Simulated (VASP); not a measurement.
# CrB: accuracy against cost in the PAW data sets and SCF solver, part 3 of 3

How sensitive are energy, pressure and forces of CrB to the PAW data sets and SCF solver? The atoms are off their equilibrium sites, so that forces can be compared too. The series runs use PBEsol. Left out of this account: 1 further run (self-consistent run: it diverged and was aborted). The atoms of the start are displaced at random from the sites of a Cmcm cell.

VASP 6.6.1, plane waves and PAW; the level of theory is named at each step.

So far. Step 11 (SCF solver: ALGO = Fast): Against the first of the series the energy stays within 0.01 meV an atom; the pressure moves by +0.07 GPa, after 17 cycles in 66 s. Step 12 (SCF solver: ALGO = VeryFast): Against the first of the series the energy stays within 0.01 meV an atom; the pressure moves by +0.08 GPa, after 23 cycles in 96 s.

## (13) SCF solver: ALGO = All

Level of this step: PBEsol, spin-polarised from a ferromagnetic start; plane waves and PAW (Cr_pv, B) (VASP).

INCAR

```
SYSTEM = CrB
PREC = Accurate
ENCUT = 420
EDIFF = 1E-06
NELM = 100
ISMEAR = -1
SIGMA = 0.05
LREAL = .FALSE.
ALGO = All
GGA = PS
NBANDS = 27
ISPIN = 2
MAGMOM = 3 3 0 0
LASPH = .TRUE.
LMAXMIX = 4
LORBIT = 11
LWAVE = .FALSE.
LCHARG = .FALSE.
KPAR = 4
ISIF = 2
```

POSCAR

```
CrB
1.0
    1.4845000000     -3.9290000000      0.0000000000
    1.4845000000      3.9290000000      0.0000000000
    0.0000000000      0.0000000000      2.9320000000
Cr B
2 2
Direct
    0.8444230000      0.1266050000      0.2430480000
    0.1581710000      0.8525320000      0.7502470000
    0.5569360000      0.4327550000      0.2501400000
    0.4410650000      0.5812210000      0.7621670000
```

KPOINTS

```
Automatic mesh
0
Gamma
8 8 8
0 0 0
```

The projector-augmented-wave data sets are Cr_pv and B (PBE family, release 64).

On the command line:

```bash
> mpirun -np 4 vasp_std
```

What it wrote:

```text
[... set-up lines as in an earlier step ...]
 entering main loop
       N       E                     dE             d eps       ncg     rms           ort
DAV:   1     0.266477821560E+03    0.26648E+03   -0.15351E+04  7020   0.125E+03
DAV:   2    -0.312859992528E+02   -0.29776E+03   -0.28205E+03  7020   0.360E+02
DAV:   3    -0.434707526110E+02   -0.12185E+02   -0.11919E+02  7020   0.821E+01
DAV:   4    -0.436297674212E+02   -0.15901E+00   -0.15854E+00  7020   0.878E+00
DAV:   5    -0.436332274585E+02   -0.34600E-02   -0.34307E-02  7020   0.125E+00
SDA:   6    -0.868776659206E+01    0.34945E+02   -0.34307E-02  7020   0.162E+03   0.000E+00
 gam= 0.000 g(H,U,f)=  0.742E+02 0.853E+02 0.269E+01 ort(H,U,f) = 0.000E+00 0.000E+00 0.000E+00
 gam= 0.000 trial= 0.400  step=  0.2847 mean=  0.4000
CGA:   7    -0.324192774749E+02   -0.23732E+02   -0.23083E+02  7020   0.166E+02  -0.650E+00
 gam= 0.102 g(H,U,f)=  0.928E+01 0.719E+01 0.100E+00 ort(H,U,f) =-0.181E+02 0.176E+02-0.154E+00
 gam= 0.102 trial= 0.388  step=  0.2626 mean=  0.3885
[...]
gam= 0.657 trial= 0.518  step=  0.4298 mean=  0.5175
CGA:  30    -0.366770021938E+02   -0.37481E-05   -0.37565E-05  7020   0.250E-04   0.200E-06
 gam= 1.463 g(H,U,f)=  0.509E-05 0.196E-04 0.326E-06 ort(H,U,f) =-0.104E-06 0.870E-08 0.295E-06
 gam= 1.463 trial= 0.509  step=  0.1980 mean=  0.5088
CGA:  31    -0.366770046925E+02   -0.24987E-05   -0.25068E-05  7020   0.533E-05   0.862E-07
 gam= 0.213 g(H,U,f)=  0.382E-05 0.141E-05 0.102E-06 ort(H,U,f) =-0.364E-05 0.328E-05 0.447E-06
 gam= 0.213 trial= 0.478  step=  0.8048 mean=  0.4777
CGA:  32    -0.366770067630E+02   -0.20705E-05   -0.21526E-05  7020   0.553E-05  -0.488E-06
 gam= 1.036 g(H,U,f)=  0.164E-05 0.384E-05 0.479E-07 ort(H,U,f) =-0.661E-06 0.101E-06 0.723E-07
 gam= 1.036 trial= 0.510  step=  0.1385 mean=  0.5104
  continued last = 0.151  step=  0.1422 harm=  0.1430 4th-ord=  0.1422
  steps along line     -0.51040E-04   0.51040E-04   0.51040E+00   0.15123E+00
  energies along line   0.25620E-09  -0.25620E-09   0.21583E-05  -0.35780E-06
CGA:  33    -0.366770071214E+02   -0.35841E-06   -0.35926E-06  7020   0.169E-05  -0.194E-06
 gam= 0.306 g(H,U,f)=  0.122E-05 0.454E-06 0.156E-07 ort(H,U,f) = 0.380E-07-0.294E-06 0.622E-07
 gam= 0.306 trial= 0.474  step=  0.5771 mean=  0.4736
 final diagonalization occupied
   1 F= -.36677007E+02 E0= -.36665199E+02  d E =-.236159E-01  mag=    -0.0000
```

Run time: 82 s. Hardware: 4 MPI ranks of Intel Xeon 6975P-C (Granite Rapids), shared host; peak memory 2.7 GiB; 5.4 min of CPU time.

OUTCAR, selected parts (step 13):

```text
  Total       -3.6141562     -2.5677192     -2.9395025      0.2595400      0.0050762      0.1473077
  in kB     -169.3016959   -120.2823518   -137.6981890     12.1579045      0.2377913      6.9004897
  external PRESSURE =    -142.4274122 kB  Pullay stress =       0.0000000 kB

 POSITION                                       TOTAL-FORCE (eV/Angst)
 -----------------------------------------------------------------------------------
      1.44149     -2.82031      0.71262         0.813175      0.347770      0.549805
      1.50039      2.72814      2.19972        -0.201574      1.253560      0.020940
      1.46920     -0.48791      0.73341         0.046039     -0.589859      0.194072
      1.51758      0.55067      2.23467        -0.657641     -1.011471     -0.764817
 -----------------------------------------------------------------------------------
    total drift:                                0.000208      0.000180     -0.000295

  FREE ENERGIE OF THE ION-ELECTRON SYSTEM (eV)
  ---------------------------------------------------
  free  energy   TOTEN  =       -36.6770071214 eV

  energy  without entropy=      -36.6533912645  energy(sigma->0) =      -36.66519919

 magnetization (x)
# of ion       s       p       d       tot
------------------------------------------
    1        0.000   0.000  -0.000  -0.000
    2        0.000   0.000   0.000   0.000
    3       -0.000  -0.000   0.000  -0.000
    4        0.000   0.000   0.000   0.000
--------------------------------------------------
tot          0.000   0.000  -0.000  -0.000

[... 2 parts as in an earlier step ...]

[... 1 further part left out ...]
[key lines of the parts left out:]
E-fermi :  10.5481
```

Against the first of the series the energy stays within 0.01 meV an atom; the pressure moves by +0.04 GPa, after 33 cycles in 82 s.

## (14) SCF solver: ALGO = Damped

INCAR: that of step 13 with these lines changed.

```diff
@@ -8,3 +8,3 @@
 LREAL = .FALSE.
-ALGO = All
+ALGO = Damped
 GGA = PS
```

POSCAR is that of step 13.

KPOINTS is that of step 13.

On the command line:

```bash
> mpirun -np 4 vasp_std
```

What it wrote:

```text
[... set-up lines as in an earlier step ...]
 entering main loop
       N       E                     dE             d eps       ncg     rms           ort
DAV:   1     0.388175517828E+03    0.38818E+03   -0.14105E+04  7020   0.125E+03
DAV:   2     0.320434325724E+02   -0.35613E+03   -0.34098E+03  7020   0.412E+02
DAV:   3    -0.342473828264E+02   -0.66291E+02   -0.62438E+02  7020   0.173E+02
DAV:   4    -0.426261303379E+02   -0.83787E+01   -0.81224E+01  7020   0.644E+01
[...]
DMP:  98     0.583845411062E+02   -0.11465E+02   -0.29185E+03  7020   0.102E+04  -0.770E+03
DMP:  99     0.638686137899E+02    0.54841E+01   -0.32863E+03  7020   0.112E+04  -0.779E+03
DMP: 100     0.814668730899E+02    0.17598E+02   -0.36121E+03  7020   0.121E+04  -0.807E+03
 final diagonalization occupied
 -----------------------------------------------------------------------------
|                                                                             |
|           W    W    AA    RRRRR   N    N  II  N    N   GGGG   !!!           |
|           W    W   A  A   R    R  NN   N  II  NN   N  G    G  !!!           |
|           W    W  A    A  R    R  N N  N  II  N N  N  G       !!!           |
|           W WW W  AAAAAA  RRRRR   N  N N  II  N  N N  G  GGG   !            |
|           WW  WW  A    A  R   R   N   NN  II  N   NN  G    G                |
|           W    W  A    A  R    R  N    N  II  N    N   GGGG   !!!           |
|                                                                             |
|     The electronic self-consistency was not achieved in the given           |
|     number of steps (NELM). The forces and other quantities evaluated       |
|     might not be reliable so examine the results carefully. If you find     |
|     spurious results, we suggest increasing NELM, if you were close to      |
|     convergence or switching to a different ALGO or adjusting the           |
|     density mixing parameters otherwise.                                    |
|                                                                             |
 -----------------------------------------------------------------------------

   1 F= 0.81466873E+02 E0= 0.81476822E+02  d E =-.198986E-01  mag=    -0.0783
```

Elapsed: 2.8 min, on 4 MPI ranks; peak memory 2.7 GiB.

Parts of OUTCAR (step 14):

```text
 spin component 1
 k-point     1 :       0.0000    0.0000    0.0000
  band No.  band energies     occupation
    ...
     12      11.3916      1.00000
     13      13.4230      1.00000
     14      13.7468      1.00000
     15      15.8855      1.00000
     16       9.6423      0.99951
     17       7.4980      0.00000
     18      38.6004      0.00000
     19      32.6497      0.00000
     20      23.1634      0.00000
     21      26.7939      0.00000
    ...

 k-point     2 :       0.1250   -0.0000    0.0000
  band No.  band energies     occupation
    ...
     12       8.4850      1.00000
     13      10.5352      1.00000
     14      13.3262      1.00000
     15      13.7031      1.00000
     16       4.1983      0.98098
     17      -3.3593      0.00000
     18       2.7049      0.00000
     19      30.3190      0.00000
     20      25.0580      0.00000
     21      35.2542      0.00000
    ...

  Total      132.5545966     29.9942653    122.8327356      2.3369661      0.6554544      0.3994564
  in kB     6209.3934932   1405.0527150   5753.9822012    109.4729456     30.7041364     18.7121545
  external PRESSURE =    4456.1428031 kB  Pullay stress =       0.0000000 kB

 POSITION                                       TOTAL-FORCE (eV/Angst)
 -----------------------------------------------------------------------------------
      1.44149     -2.82031      0.71262         1.043794     26.184817     -0.773910
      1.50039      2.72814      2.19972        -0.476625     57.389770     -0.092864
      1.46920     -0.48791      0.73341         0.839619    -49.078959      2.817908
      1.51758      0.55067      2.23467        -1.406788    -34.495628     -1.951133
 -----------------------------------------------------------------------------------
    total drift:                               -9.067739     28.389810     -7.717909

  FREE ENERGIE OF THE ION-ELECTRON SYSTEM (eV)
  ---------------------------------------------------
  free  energy   TOTEN  =        81.4668730899 eV

  energy  without entropy=       81.4867716914  energy(sigma->0) =       81.47682239

 magnetization (x)
# of ion       s       p       d       tot
------------------------------------------
    1       -0.005  -0.037  -0.024  -0.066
    2        0.650  -0.005  -0.010   0.635
    3       -0.003  -0.012   0.000  -0.015
    4       -0.003  -0.012   0.000  -0.015
--------------------------------------------------
tot          0.639  -0.066  -0.034   0.539

[... 8 parts as in an earlier step ...]

[... 16 further parts left out ...]
[key lines of the parts left out:]
E-fermi :  12.1140
```

The electronic loop ended without reaching EDIFF, so its numbers are not used.

## (15) SCF solver: AMIX = 0.1, BMIX = 0.01

INCAR: that of step 14 with these lines changed.

```diff
@@ -8,3 +8,3 @@
 LREAL = .FALSE.
-ALGO = Damped
+ALGO = Normal
 GGA = PS
@@ -20 +20,3 @@
 ISIF = 2
+AMIX = 0.1
+BMIX = 0.01
```

POSCAR is that of step 14.

KPOINTS is that of step 14.

On the command line:

```bash
> mpirun -np 4 vasp_std
```

What it wrote:

```text
[... set-up lines as in an earlier step ...]
 entering main loop
       N       E                     dE             d eps       ncg     rms          rms(c)
[... 5 cycles as in an earlier step ...]
DAV:   6    -0.387922525396E+02    0.48410E+01   -0.28649E+00 34792   0.202E+01    0.213E+01
DAV:   7    -0.365752360751E+02    0.22170E+01   -0.73014E+00 35181   0.295E+01    0.512E+00
DAV:   8    -0.366547786060E+02   -0.79543E-01   -0.11072E+00 32511   0.703E+00    0.521E+00
DAV:   9    -0.366538468881E+02    0.93172E-03   -0.92155E-03 34083   0.841E-01    0.510E+00
[...]
DAV:  17    -0.366769993886E+02   -0.27618E-04   -0.49607E-05 31726   0.538E-02    0.420E-02
DAV:  18    -0.366770093213E+02   -0.99327E-05   -0.15193E-05 34027   0.352E-02    0.145E-02
DAV:  19    -0.366770091404E+02    0.18093E-06   -0.24911E-06 24808   0.121E-02
   1 F= -.36677009E+02 E0= -.36665201E+02  d E =-.236153E-01  mag=     0.0010
```

Run time: 56 s. Hardware: 4 MPI ranks; peak memory 1.4 GiB; 3.7 min of CPU time.

Parts of OUTCAR (step 15):

```text
  Total       -3.6534164     -2.6145175     -2.9834180      0.2598053      0.0051993      0.1469339
  in kB     -171.1408025   -122.4745764   -139.7553666     12.1703297      0.2435545      6.8829760
  external PRESSURE =    -144.4569152 kB  Pullay stress =       0.0000000 kB

 POSITION                                       TOTAL-FORCE (eV/Angst)
 -----------------------------------------------------------------------------------
      1.44149     -2.82031      0.71262         0.813324      0.350667      0.549854
      1.50039      2.72814      2.19972        -0.201852      1.252260      0.020938
      1.46920     -0.48791      0.73341         0.045886     -0.590845      0.193820
      1.51758      0.55067      2.23467        -0.657358     -1.012082     -0.764612
 -----------------------------------------------------------------------------------
    total drift:                                0.000420      0.001187     -0.000156

  FREE ENERGIE OF THE ION-ELECTRON SYSTEM (eV)
  ---------------------------------------------------
  free  energy   TOTEN  =       -36.6770091404 eV

  energy  without entropy=      -36.6533937921  energy(sigma->0) =      -36.66520147

 magnetization (x)
# of ion       s       p       d       tot
------------------------------------------
    1        0.000   0.000   0.001   0.001
    2       -0.000  -0.000  -0.001  -0.001
    3        0.000   0.000   0.000   0.000
    4        0.000   0.000   0.000   0.000
--------------------------------------------------
tot          0.000   0.000  -0.000  -0.000

[... 2 parts as in an earlier step ...]

[... 1 further part left out ...]
[key lines of the parts left out:]
E-fermi :  10.5484
```

Against the first of the series the energy stays within 0.01 meV an atom; the pressure moves by -0.16 GPa, after 19 cycles in 56 s.

## (16) SCF solver: AMIX = 0.8

INCAR: that of step 15 with these lines changed.

```diff
@@ -20,3 +20,2 @@
 ISIF = 2
-AMIX = 0.1
-BMIX = 0.01
+AMIX = 0.8
```

POSCAR is that of step 15.

KPOINTS is that of step 15.

On the command line:

```bash
> mpirun -np 4 vasp_std
```

What it wrote:

```text
[... set-up lines as in an earlier step ...]
 entering main loop
       N       E                     dE             d eps       ncg     rms          rms(c)
[... 5 cycles as in an earlier step ...]
DAV:   6    -0.743962628034E+02   -0.30763E+02   -0.18883E+02 34909   0.134E+02    0.762E+01
DAV:   7    -0.402983523004E+02    0.34098E+02   -0.13683E+02 34012   0.106E+02    0.340E+01
DAV:   8    -0.458322228614E+02   -0.55339E+01   -0.46808E+01 35629   0.729E+01    0.361E+01
DAV:   9    -0.370430820603E+02    0.87891E+01   -0.19538E+01 31283   0.412E+01    0.839E+00
[...]
DAV:  20    -0.366770014456E+02   -0.41791E-04   -0.63358E-05 28371   0.639E-02    0.174E-02
DAV:  21    -0.366770075146E+02   -0.60690E-05   -0.69641E-06 29437   0.210E-02    0.767E-03
DAV:  22    -0.366770076917E+02   -0.17708E-06   -0.12163E-06 17953   0.891E-03
   1 F= -.36677008E+02 E0= -.36665200E+02  d E =-.236159E-01  mag=    -0.0004
```

Elapsed: 66 s, on 4 MPI ranks; peak memory 1.4 GiB.

Parts of OUTCAR (step 16):

```text
  Total       -3.6152342     -2.5692178     -2.9411996      0.2594974      0.0049765      0.1472946
  in kB     -169.3521949   -120.3525537   -137.7776844     12.1559075      0.2331183      6.8998745
  external PRESSURE =    -142.4941444 kB  Pullay stress =       0.0000000 kB

 POSITION                                       TOTAL-FORCE (eV/Angst)
 -----------------------------------------------------------------------------------
      1.44149     -2.82031      0.71262         0.813254      0.350010      0.549847
      1.50039      2.72814      2.19972        -0.201650      1.252464      0.020917
      1.46920     -0.48791      0.73341         0.046018     -0.590559      0.194091
      1.51758      0.55067      2.23467        -0.657622     -1.011915     -0.764854
 -----------------------------------------------------------------------------------
    total drift:                                0.000165      0.000663     -0.000261

  FREE ENERGIE OF THE ION-ELECTRON SYSTEM (eV)
  ---------------------------------------------------
  free  energy   TOTEN  =       -36.6770076917 eV

  energy  without entropy=      -36.6533917957  energy(sigma->0) =      -36.66519974

 magnetization (x)
# of ion       s       p       d       tot
------------------------------------------
    1        0.000   0.000  -0.000  -0.000
    2        0.000   0.000   0.000   0.000
    3       -0.000  -0.000   0.000  -0.000
    4        0.000  -0.000   0.000  -0.000
--------------------------------------------------
tot          0.000  -0.000   0.000  -0.000

[... 2 parts as in an earlier step ...]

[... 1 further part left out ...]
[key lines of the parts left out:]
E-fermi :  10.5479
```

Against the first of the series the energy stays within 0.01 meV an atom; the pressure moves by +0.04 GPa, after 22 cycles in 66 s.

## (17) The SCF solver series as a table

This step: convergence of PBEsol results with the solver; plane waves and PAW (VASP 6.6.1).

Derived from the runs above.

Differences are taken from the run with ALGO = Normal. Results of the series, by row:

| setting | status | energy less the reference (meV/atom) | pressure (GPa) | largest force difference (meV/Å) | moment (μB) | SCF cycles | wall time (s) |
| --- | --- | --- | --- | --- | --- | --- | --- |
| ALGO = Normal | converged | 0 | -14.28 | 0 | 5.88e-4 | 15 | 55 |
| ALGO = Fast | converged | 1.70e-4 | -14.22 | 0.38 | 7.40e-6 | 17 | 66 |
| ALGO = VeryFast | converged | 2.53e-4 | -14.21 | 1.153 | -1.54e-4 | 23 | 96 |
| ALGO = All | converged | 2.73e-4 | -14.24 | 2.19 | -2.03e-5 | 33 | 82 |
| ALGO = Damped | not_converged | - | - | - | -0.07827 | - | 169 |
| AMIX = 0.1, BMIX = 0.01 | converged | -2.98e-4 | -14.45 | 0.707 | 2.52e-4 | 19 | 56 |
| AMIX = 0.8 | converged | 1.35e-4 | -14.25 | 0.321 | -5.86e-5 | 22 | 66 |
| IMIX = 1, AMIX = 0.2 | crashed | - | - | - | -0.1632 | - | 342 |

## (18) Results

```json
{
 "spread of the pressure over the PAW data sets": "2.59 GPa",
 "fewest SCF cycles": "ALGO = Normal (15)",
 "most SCF cycles among converged runs": "ALGO = All (33)",
 "spread of the pressure over the SCF solver": "0.239 GPa",
 "spread of the energy over the SCF solver": "5.7e-4 meV/atom"
}
```

What this shows: The choice of data set moves the pressure between -15.52 GPa (semicore 64: Cr_sv B) and -12.94 GPa (minimal 64: Cr B); the cutoffs differ too (400, 420, 510, 520 and 910 eV). All SCF solvers that converged agree within 0.05 meV an atom. No setting beats the 55 s of ALGO = Normal by a fifth or more; the slowest converged run is ALGO = VeryFast, at 96 s. On a shared host such times are rough. Yet the pressure of AMIX = 0.1, BMIX = 0.01 is -0.16 GPa off: EDIFF tests the energy, which is second order in the error of the density, while the stress is first order. Data sets differ in their zero of energy, so energies are not compared. ALGO = Damped and IMIX = 1, AMIX = 0.2 did not converge.

[Lines on the potential files, build, host, timing and source positions are cut from VASP's logs without a mark.]

[Logs are printed without paths, hosts, clocks, repeated set-up lines and the standing remarks that a program may print on its own settings, such as how far it seeks lower states.]

[Hosts, paths, dates, database ids (printed as entryN), source tags and the programs' standing remarks are cut or masked in the printed files.]

[A measured line is paired with the nearest computed mode of its activity, which favours agreement.]

[In band tables of VASP the shares of atoms and orbitals are scaled to a sum of 1 inside the atoms' spheres.]
